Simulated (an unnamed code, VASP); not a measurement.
# Sr2NiWO6 in two plane-wave programs, part 2 of 2

Wanted: the spread between two codes on one cell, functional and k mesh. The cell is taken from a series of VASP runs on this material, whose earlier steps may have relaxed, scaled or displaced it; both programs get it as it stands. Other levels of theory on this material are compared in a session of their own.

VASP 6.6.1 and the unnamed code.

So far: The structure; the unnamed code: band structure, r2SCAN, DFT+U.

### 3. VASP: band structure, r2SCAN, DFT+U

Level of this step: r2SCAN, DFT+U (W d 3.1 eV, Ni d 3.1 eV), spin-polarised from a ferromagnetic start (one magnetic atom a cell); plane waves and PAW (W, Sr_sv, Ni, O) (VASP).

The same cell, functional, mesh and smearing now go to VASP, with its own data sets and cutoff.

Lines of VASP's logs that name or quote its potential files are left out.

Contents of INCAR:

```
SYSTEM = Sr2NiWO6
PREC = Accurate
ENCUT = 460
EDIFF = 1E-06
NELM = 100
ISMEAR = 0
SIGMA = 0.03
LREAL = .FALSE.
ALGO = Normal
METAGGA = R2SCAN
LASPH = .TRUE.
NBANDS = 65
ISPIN = 2
MAGMOM = 0 0 0 1 0 0 0 0 0 0
LDAU = .TRUE.
LDAUTYPE = 2
LDAUL = 2 -1 2 -1
LDAUU = 3.1 0 3.1 0
LDAUJ = 0 0 0 0
LDAUPRINT = 1
LMAXMIX = 4
LORBIT = 11
LWAVE = .FALSE.
LCHARG = .FALSE.
KPAR = 8
```

Contents of POSCAR:

```
Sr2NiWO6
1.0
   -2.7785500000      2.7785500000      3.9565500000
    2.7785500000     -2.7785500000      3.9565500000
    2.7785500000      2.7785500000     -3.9565500000
W Sr Ni O
1 2 1 6
Direct
    0.5000000000      0.5000000000      0.0000000000
    0.2500000000      0.7500000000      0.5000000000
    0.7500000000      0.2500000000      0.5000000000
    0.0000000000      0.0000000000      0.0000000000
    0.7450000000      0.7450000000      0.0000000000
    0.2550000000      0.2550000000      0.0000000000
    0.7110000000      0.2270000000      0.9380000000
    0.7730000000      0.7110000000      0.4840000000
    0.2890000000      0.7730000000      0.0620000000
    0.2270000000      0.2890000000      0.5160000000
```

Contents of KPOINTS:

```
Automatic mesh
0
Gamma
6 6 6
0 0 0
```

Contents of KPOINTS_OPT:

```
Line mode
8
Line-mode
Reciprocal
  0.00000000   0.00000000   0.00000000 GAMMA
  0.00000000   0.00000000   0.50000000 X

  0.00000000   0.00000000   0.50000000 X
 -0.24658867   0.24658867   0.50000000 Y

 -0.24658867   0.24658867   0.50000000 Y
 -0.37329434   0.37329434   0.37329434 S

 -0.37329434   0.37329434   0.37329434 S
  0.00000000   0.00000000   0.00000000 GAMMA

  0.00000000   0.00000000   0.00000000 GAMMA
  0.50000000   0.50000000  -0.50000000 Z

  0.50000000   0.50000000  -0.50000000 Z
  0.37329434   0.62670566  -0.37329434 S1

  0.37329434   0.62670566  -0.37329434 S1
  0.00000000   0.50000000   0.00000000 N

  0.00000000   0.50000000   0.00000000 N
  0.25000000   0.25000000   0.25000000 P

  0.25000000   0.25000000   0.25000000 P
  0.50000000   0.50000000  -0.24658867 Y1

  0.50000000   0.50000000  -0.24658867 Y1
  0.50000000   0.50000000  -0.50000000 Z

  0.00000000   0.00000000   0.50000000 X
  0.25000000   0.25000000   0.25000000 P
```

The projector-augmented-wave data sets are W, Sr_sv, Ni and O (PBE family, release 64).

On the command line:

```bash
$ mpirun -np 8 vasp_std
```

Numbers of over 12 decimals in the logs are rounded to 6 here.

The log of the run:

```text
[banner, memory and clock lines left out]
running    8 mpi-ranks, on    1 nodes
 distrk:  each k-point on    1 cores,    8 groups
 distr:  one band on    1 cores,    1 groups

 POSCAR found type information on POSCAR W SrNiO
 POSCAR found :  4 types and      10 ions
|                                                                             |
|           W    W    AA    RRRRR   N    N  II  N    N   GGGG   !!!           |
|           W    W   A  A   R    R  NN   N  II  NN   N  G    G  !!!           |
|           W    W  A    A  R    R  N N  N  II  N N  N  G       !!!           |
|           W WW W  AAAAAA  RRRRR   N  N N  II  N  N N  G  GGG   !            |
|           WW  WW  A    A  R   R   N   NN  II  N   NN  G    G                |
|           W    W  A    A  R    R  N    N  II  N    N   GGGG   !!!           |
|                                                                             |
|     For optimal performance we recommend to set                             |
|       NCORE = 2 up to number-of-cores-per-socket                            |
|     NCORE specifies how many cores store one orbital (NPAR=cpu/NCORE).      |
|     This setting can greatly improve the performance of VASP for DFT.       |
|     The default, NCORE=1 might be grossly inefficient on modern             |
|     multi-core architectures or massively parallel machines. Do your        |
|     Unfortunately you need to use the default for GW and RPA                |
|     calculations (for HF NCORE is supported but not extensively tested      |
|     yet).                                                                   |
|                                                                             |

|                                                                             |
|               ----> ADVICE to this user running VASP <----                  |
|                                                                             |
|     You enforced a specific xc type in the INCAR file but a different       |
|     [... a line on the potential file left out ...]
|     I HOPE YOU KNOW WHAT YOU ARE DOING!                                     |
|                                                                             |

 LDA part: xc-table for (None), standard interpolation
 POSCAR, INCAR and KPOINTS ok, starting setup
 FFT: planning ... GRIDC
 FFT: planning ... GRID_SOFT
 FFT: planning ... GRID
 WAVECAR not read
 entering main loop
       N       E                     dE             d eps       ncg     rms          rms(c)
DAV:   1     0.479350933886E+03    0.47935E+03   -0.31382E+04  9360   0.106E+03
DAV:   2    -0.118174011926E+03   -0.59752E+03   -0.54721E+03 10069   0.314E+02
DAV:   3    -0.181322412388E+03   -0.63148E+02   -0.60461E+02 11746   0.105E+02
DAV:   4    -0.184468195128E+03   -0.31458E+01   -0.30946E+01 14480   0.189E+01
DAV:   5    -0.184526381571E+03   -0.58186E-01   -0.58136E-01 12071   0.253E+00    0.536E+01
DAV:   6    -0.150095087212E+03    0.34431E+02   -0.45456E+01 13214   0.470E+01    0.285E+01
DAV:   7    -0.150957298288E+03   -0.86221E+00   -0.79118E+00 11924   0.305E+01    0.177E+01
DAV:   8    -0.151391568913E+03   -0.43427E+00   -0.11346E+00 12093   0.676E+00    0.119E+01
DAV:   9    -0.151475065261E+03   -0.83496E-01   -0.22572E-01 11638   0.524E+00    0.695E+00
DAV:  10    -0.151494904092E+03   -0.19839E-01   -0.12607E-01 12820   0.427E+00    0.502E+00
DAV:  11    -0.151512942246E+03   -0.18038E-01   -0.40812E-02 11582   0.161E+00    0.422E+00
DAV:  12    -0.151516344020E+03   -0.34018E-02   -0.13293E-01 10775   0.184E+00    0.124E+00
DAV:  13    -0.151520171406E+03   -0.38274E-02   -0.66107E-03 12462   0.833E-01    0.447E-01
DAV:  14    -0.151521306129E+03   -0.11347E-02   -0.48290E-03 11498   0.400E-01    0.183E-01
DAV:  15    -0.151521528410E+03   -0.22228E-03   -0.11407E-03 11944   0.176E-01    0.861E-02
DAV:  16    -0.151521532927E+03   -0.45163E-05   -0.11395E-04 12129   0.786E-02    0.526E-02
DAV:  17    -0.151521534093E+03   -0.11665E-05   -0.28397E-05 12736   0.312E-02    0.422E-02
DAV:  18    -0.151521545569E+03   -0.11476E-04   -0.24419E-05 11197   0.269E-02    0.218E-02
DAV:  19    -0.151521543005E+03    0.25649E-05   -0.74877E-06 10199   0.167E-02    0.127E-02
DAV:  20    -0.151521544917E+03   -0.19124E-05   -0.68651E-06  8628   0.176E-02    0.720E-03
DAV:  21    -0.151521545124E+03   -0.20747E-06   -0.13681E-06  7251   0.691E-03
   1 F= -.15152155E+03 E0= -.15152155E+03  d E =-.235069E-11  mag=     2.0000
 Start KPOINTS_OPT (optional k-point list driver)
k-point batch [1-36\88]
       N       E                     dE             ncg
DAV:   1     0.765530906278E+04   -0.37915E+05     9360
DAV:   2    -0.130420694014E+05   -0.20697E+05    10010
DAV:   3    -0.152151931196E+05   -0.21731E+04    11881
DAV:   4    -0.152946870889E+05   -0.79494E+02    12864
DAV:   5    -0.152968020971E+05   -0.21150E+01    12832
DAV:   6    -0.152968369590E+05   -0.34862E-01    12623
DAV:   7    -0.152968375096E+05   -0.55058E-03    12942
DAV:   8    -0.152968375182E+05   -0.86377E-05     9590
DAV:   9    -0.152968375186E+05   -0.36143E-06     7668
[...]
k-point batch [73-88\88]
       N       E                     dE             ncg
DAV:   1     0.369422083756E+05   -0.25421E+05     4160
DAV:   2     0.276994908108E+05   -0.92427E+04     4440
DAV:   3     0.267338832454E+05   -0.96561E+03     5254
DAV:   4     0.266932867950E+05   -0.40596E+02     5968
DAV:   5     0.266924248980E+05   -0.86190E+00     5560
DAV:   6     0.266924105131E+05   -0.14385E-01     5680
DAV:   7     0.266924102965E+05   -0.21665E-03     5624
DAV:   8     0.266924102931E+05   -0.34274E-05     4456
DAV:   9     0.266924102929E+05   -0.11602E-06     3360
```

From OUTCAR (step 3):

```text
ion  position               nearest neighbor table
   1  0.500  0.500  0.000-   7 1.92   9 1.92   8 1.92  10 1.92   5 1.94   6 1.94   2 3.41   3 3.41
                             2 3.41   3 3.41   2 3.41   3 3.41   2 3.41   3 3.41
   2  0.250  0.750  0.500-   7 2.62   8 2.62  10 2.62   9 2.62   6 2.78   5 2.78   6 2.78   5 2.78
                             9 2.97   7 2.97   8 2.97  10 2.97   1 3.41   1 3.41   4 3.41   4 3.41
   3  0.750  0.250  0.500-   9 2.62   8 2.62  10 2.62   7 2.62   6 2.78   5 2.78   6 2.78   5 2.78
                             7 2.97   9 2.97  10 2.97   8 2.97   4 3.41   4 3.41   1 3.41   4 3.41
   4  0.000  0.000  0.000-   5 2.02   6 2.02   7 2.04   9 2.04  10 2.04   8 2.04   3 3.41   2 3.41
                             3 3.41   2 3.41   3 3.41   2 3.41   3 3.41   2 3.41
   5  0.745  0.745  0.000-   1 1.94   4 2.02   2 2.78   3 2.78   2 2.78   3 2.78
   6  0.255  0.255  0.000-   1 1.94   4 2.02   3 2.78   2 2.78   2 2.78   3 2.78
   7  0.711  0.227  0.938-   1 1.92   4 2.04   2 2.62   3 2.62   3 2.97   2 2.97
   8  0.773  0.711  0.484-   1 1.92   4 2.04   2 2.62   3 2.62   2 2.97   3 2.97
   9  0.289  0.773  0.062-   1 1.92   4 2.04   3 2.62   2 2.62   2 2.97   3 2.97
  10  0.227  0.289  0.516-   1 1.92   4 2.04   3 2.62   2 2.62   3 2.97   2 2.97

  LATTYP: Found a body centered tetragonal cell.
 ALAT       =     5.5571000000
 C/A-ratio  =     1.4239621385

 Subroutine GETGRP returns: Found  8 space group operations
 (whereof  8 operations were pure point group operations)

The static configuration has the point symmetry C_4h.

 Found     36 irreducible k-points:

   k-points           NKPTS =     36   k-points in BZ     NKDIM =     36   number of bands    NBANDS=     65

   dimension x,y,z NGX =    40 NGY =   40 NGZ =   40
   dimension x,y,z NGXF=    80 NGYF=   80 NGZF=   80

   ENCUT  =  460.0 eV  33.81 Ry    5.81 a.u.   9.75  9.75  9.75*2*pi/ulx,y,z

   NELECT =      72.0000    total number of electrons

 k-points in reciprocal lattice and weights: Automatic mesh
   0.00000000  0.00000000  0.00000000       0.005
   0.16666667  0.00000000  0.00000000       0.037
   0.33333333  0.00000000 -0.00000000       0.037
   0.50000000  0.00000000  0.00000000       0.019
   0.16666667  0.16666667 -0.00000000       0.037
   0.33333333  0.16666667 -0.00000000       0.037
  -0.16666667 -0.33333333  0.00000000       0.037
   0.50000000  0.16666667  0.00000000       0.037
  -0.16666667  0.50000000  0.00000000       0.037
[...]
-0.33333333 -0.33333333  0.33333333       0.009
   0.50000000  0.50000000  0.50000000       0.005

atom =   1  type =  1  l = 2

 onsite density matrix

spin component  1

  0.6588  0.0000 -0.0000  0.0000 -0.1032
  0.0000  0.2626 -0.0000 -0.0000 -0.0000
 -0.0000 -0.0000  0.6514 -0.0000 -0.0000
  0.0000 -0.0000 -0.0000  0.2626  0.0000
 -0.1032 -0.0000 -0.0000  0.0000  0.2957

spin component  2

  0.6213  0.0000  0.0000  0.0000 -0.0793
  0.0000  0.2662 -0.0000 -0.0000 -0.0000
  0.0000 -0.0000  0.6035 -0.0000 -0.0000
  0.0000 -0.0000 -0.0000  0.2662  0.0000
 -0.0793 -0.0000 -0.0000  0.0000  0.2856

 occupancies and eigenvectors

  o =  0.2626  v =  0.0000 -0.0000  0.0000  1.0000  0.0000  0.0000  0.0000  0.0000  0.0000  0.0000      0.0000  0.0000  0.0000  0.0000  0.0000  0.0000  0.0000  0.0000  0.0000  0.0000
  o =  0.2626  v =  0.0000  1.0000  0.0000  0.0000  0.0000  0.0000  0.0000  0.0000  0.0000  0.0000      0.0000  0.0000  0.0000  0.0000  0.0000  0.0000  0.0000  0.0000  0.0000  0.0000
  o =  0.2662  v =  0.0000  0.0000  0.0000  0.0000  0.0000  0.0000  1.0000  0.0000  0.0000  0.0000      0.0000  0.0000  0.0000  0.0000  0.0000  0.0000  0.0000  0.0000  0.0000  0.0000
[...]
o =  0.9742  v =  0.2447  0.0000 -0.0000 -0.0000 -0.9696  0.0000  0.0000  0.0000  0.0000  0.0000      0.0000  0.0000  0.0000  0.0000  0.0000  0.0000  0.0000  0.0000  0.0000  0.0000
  o =  0.9745  v =  0.0000  0.2048 -0.0000 -0.9788  0.0000  0.0000  0.0000  0.0000  0.0000  0.0000      0.0000  0.0000  0.0000  0.0000  0.0000  0.0000  0.0000  0.0000  0.0000  0.0000
  o =  0.9745  v =  0.0000 -0.9788  0.0000 -0.2048  0.0000  0.0000  0.0000  0.0000  0.0000  0.0000      0.0000  0.0000  0.0000  0.0000  0.0000  0.0000  0.0000  0.0000  0.0000  0.0000
  o =  1.0277  v = -0.9696  0.0000 -0.0000 -0.0000 -0.2447  0.0000  0.0000  0.0000  0.0000  0.0000      0.0000  0.0000  0.0000  0.0000  0.0000  0.0000  0.0000  0.0000  0.0000  0.0000
  o =  1.0313  v =  0.0000 -0.0000 -1.0000  0.0000  0.0000  0.0000  0.0000  0.0000  0.0000  0.0000      0.0000  0.0000  0.0000  0.0000  0.0000  0.0000  0.0000  0.0000  0.0000  0.0000

 average (electrostatic) potential at core
       1 -49.3114       2 -39.8556       3 -39.8556       4 -92.4422       5 -74.0190
       6 -74.0190       7 -74.0519       8 -74.0519       9 -74.0519      10 -74.0519

 E-fermi :   3.4395

 spin component 1
 k-point     1 :       0.0000    0.0000    0.0000
  band No.  band energies     occupation
    ...
     33       2.3520      1.00000
     34       2.3520      1.00000
     35       2.6509      1.00000
     36       2.8465      1.00000
     37       2.8465      1.00000
     38       6.7598      0.00000
     39       6.7598      0.00000
     40       6.8922      0.00000
     41       8.9936      0.00000
     42       9.4090      0.00000
    ...

 k-point     2 :       0.1667    0.0000    0.0000
  band No.  band energies     occupation
    ...
     33       2.4609      1.00000
     34       2.5668      1.00000
     35       2.6759      1.00000
     36       2.7294      1.00000
     37       2.7612      1.00000
     38       6.7999      0.00000
     39       6.8291      0.00000
     40       6.9444      0.00000
     41       9.3197      0.00000
     42       9.7470      0.00000
    ...

 k-point     3 :       0.3333    0.0000   -0.0000
  band No.  band energies     occupation
    ...
     33       2.2565      1.00000
     34       2.4185      1.00000
     35       2.5331      1.00000
     36       3.0222      1.00000
     37       3.0951      1.00000
     38       6.8431      0.00000
     39       6.9071      0.00000
     40       7.0349      0.00000
     41      10.1431      0.00000
     42      10.4929      0.00000
    ...

 k-point     4 :       0.5000    0.0000    0.0000
  band No.  band energies     occupation
    ...
     33       2.1080      1.00000
     34       2.2573      1.00000
     35       2.3939      1.00000
     36       3.2274      1.00000
     37       3.3122      1.00000
     38       6.8485      0.00000
     39       6.9253      0.00000
     40       7.0747      0.00000
     41      10.8715      0.00000
     42      10.9426      0.00000
    ...

 k-point     5 :       0.1667    0.1667   -0.0000
  band No.  band energies     occupation
    ...
     33       2.1853      1.00000
     34       2.3801      1.00000
     35       2.6142      1.00000
     36       2.6349      1.00000
     37       3.1043      1.00000
     38       6.8680      0.00000
     39       6.9143      0.00000
     40       7.0151      0.00000
     41       9.7818      0.00000
     42      10.2123      0.00000
    ...

 k-point     6 :       0.3333    0.1667   -0.0000
  band No.  band energies     occupation
    ...
     33       2.0619      1.00000
     34       2.2747      1.00000
     35       2.4521      1.00000
     36       2.7807      1.00000
     37       3.2868      1.00000
     38       6.8916      0.00000
     39       7.0326      0.00000
     40       7.1116      0.00000
     41      10.5510      0.00000
     42      10.8569      0.00000
    ...

  Total       -0.7188916     -0.7188916     -1.0426345      0.0000135     -0.0000000      0.0000000
  in kB       -9.4267269     -9.4267269    -13.6719230      0.0001769     -0.0000000      0.0000000
  external PRESSURE =     -10.8417923 kB  Pullay stress =       0.0000000 kB

  energy-cutoff  :      460.00
  volume of cell :      122.18
      direct lattice vectors                 reciprocal lattice vectors
    -2.778550000  2.778550000  3.956550000     0.000000000  0.179949974  0.126372724
     2.778550000 -2.778550000  3.956550000     0.179949974  0.000000000  0.126372724
     2.778550000  2.778550000 -3.956550000     0.179949974  0.179949974  0.000000000

 POSITION                                       TOTAL-FORCE (eV/Angst)
 -----------------------------------------------------------------------------------
      0.00000      0.00000      3.95655         0.000000      0.000000     -0.000000
      2.77855     -0.00000      1.97828         0.000000      0.000000     -0.000000
     -0.00000      2.77855      1.97828         0.000000     -0.000000     -0.000000
      0.00000      0.00000      0.00000         0.000000      0.000000     -0.000000
      0.00000      0.00000      5.89526         0.000000     -0.000000     -0.707149
      0.00000      0.00000      2.01784         0.000000     -0.000000      0.707149
      1.26146      3.95110     -0.00000         0.190594     -0.187672     -0.000000
      1.17255      1.51709      3.95655        -0.187672     -0.190594     -0.000000
      1.51709     -1.17255      3.95655        -0.190594      0.187672     -0.000000
      1.60600      1.26146      0.00000         0.187672      0.190594     -0.000000
 -----------------------------------------------------------------------------------
    total drift:                                0.000000      0.000000     -0.000000

  FREE ENERGIE OF THE ION-ELECTRON SYSTEM (eV)
  ---------------------------------------------------
  free  energy   TOTEN  =      -151.5215451244 eV

  energy  without entropy=     -151.5215451244  energy(sigma->0) =     -151.52154512

 total charge
# of ion       s       p       d       tot
------------------------------------------
    1        0.719   1.173   4.075   5.967
    2        1.997   5.880   0.185   8.063
    3        1.997   5.880   0.185   8.063
    4        0.336   0.461   8.165   8.962
    5        1.571   3.517   0.000   5.089
    6        1.571   3.517   0.000   5.089
    7        1.574   3.523   0.000   5.097
    8        1.574   3.523   0.000   5.097
    9        1.574   3.523   0.000   5.097
   10        1.574   3.523   0.000   5.097
--------------------------------------------------
tot         14.487  34.522  12.610  61.619

 magnetization (x)
# of ion       s       p       d       tot
------------------------------------------
    1        0.009   0.017   0.085   0.112
    2       -0.000  -0.000  -0.001  -0.001
    3       -0.000  -0.000  -0.001  -0.001
    4        0.008   0.006   1.773   1.788
    5        0.005   0.023   0.000   0.028
    6        0.005   0.023   0.000   0.028
    7        0.005   0.024   0.000   0.029
    8        0.005   0.024   0.000   0.029
    9        0.005   0.024   0.000   0.029
   10        0.005   0.024   0.000   0.029
--------------------------------------------------
tot          0.048   0.166   1.857   2.071

[... 6 further parts left out ...]
```

The run ends at a pressure of -1.08 GPa, with forces up to 0.71 eV/Å.

### 4. Comparison

Known differences besides the potentials themselves: U acts on the PAW sphere in VASP and on atomic orbitals in the unnamed code, so only states and trends compare; VASP keeps PBE cores, the unnamed code makes them for the functional; the data sets hold 88 valence electrons in the unnamed code (default PAW (the set named soft_2) files) and 72 in VASP; the cutoff is 500 eV in the unnamed code and 460 eV in VASP; site moments are counted in spheres of each program's own size. Total energies have different zeros and are not compared.

Compared:

```
                                        quantity  unnamed  VASP  difference
                                  pressure (GPa)    0.04  -1.08       +1.12
pressure without the unnamed code's Pulay correction (GPa)   -0.07  -1.08       +1.02
                               total moment (μB)    2.00   2.00        0.00
                              moment on Ni4 (μB)    1.72   1.79       -0.07
                               moment on W1 (μB)    0.02   0.11       -0.09
```

Forces (eV/Å; atoms numbered as in POSCAR):

```
atom        unnamed x, y, z           VASP x, y, z
  W1    0.000, 0.000, 0.000    0.000, 0.000, 0.000
 Sr2    0.000, 0.000, 0.000    0.000, 0.000, 0.000
 Sr3    0.000, 0.000, 0.000    0.000, 0.000, 0.000
 Ni4    0.000, 0.000, 0.000    0.000, 0.000, 0.000
  O5   0.000, 0.000, -0.875   0.000, 0.000, -0.707
  O6    0.000, 0.000, 0.875    0.000, 0.000, 0.707
  O7   0.248, -0.293, 0.000   0.191, -0.188, 0.000
  O8  -0.293, -0.248, 0.000  -0.188, -0.191, 0.000
  O9   -0.248, 0.293, 0.000   -0.191, 0.188, 0.000
 O10    0.293, 0.248, 0.000    0.188, 0.191, 0.000
```

The forces differ by 62 meV/Å r.m.s., which is 29.8 % of the r.m.s. force of 0.21 eV/Å (both taken over all components). The unnamed code's pressure holds a Pulay correction of 0.10 GPa; VASP's holds none.

### 5. Results

- difference in total moment (band structure, r2SCAN, DFT+U): 0 μB
- r.m.s. force difference (band structure, r2SCAN, DFT+U): 30 % of the r.m.s. force
- difference in pressure (band structure, r2SCAN, DFT+U): 1.1 GPa

**Reading.** The r.m.s. force difference is 30 % of the r.m.s. force (band structure, r2SCAN, DFT+U). 12 further runs of this series are not shown here. How closely two codes agree says nothing of how well the functional describes the real material.

[Lines on the potential files, build, host, timing and source positions are cut from VASP's logs without a mark.]

[Logs are printed without paths, hosts, clocks, repeated set-up lines and the standing remarks that a program may print on its own settings, such as how far it seeks lower states.]

[Hosts, paths, dates, database ids (printed as entryN), source tags and the programs' standing remarks are cut or masked in the printed files.]
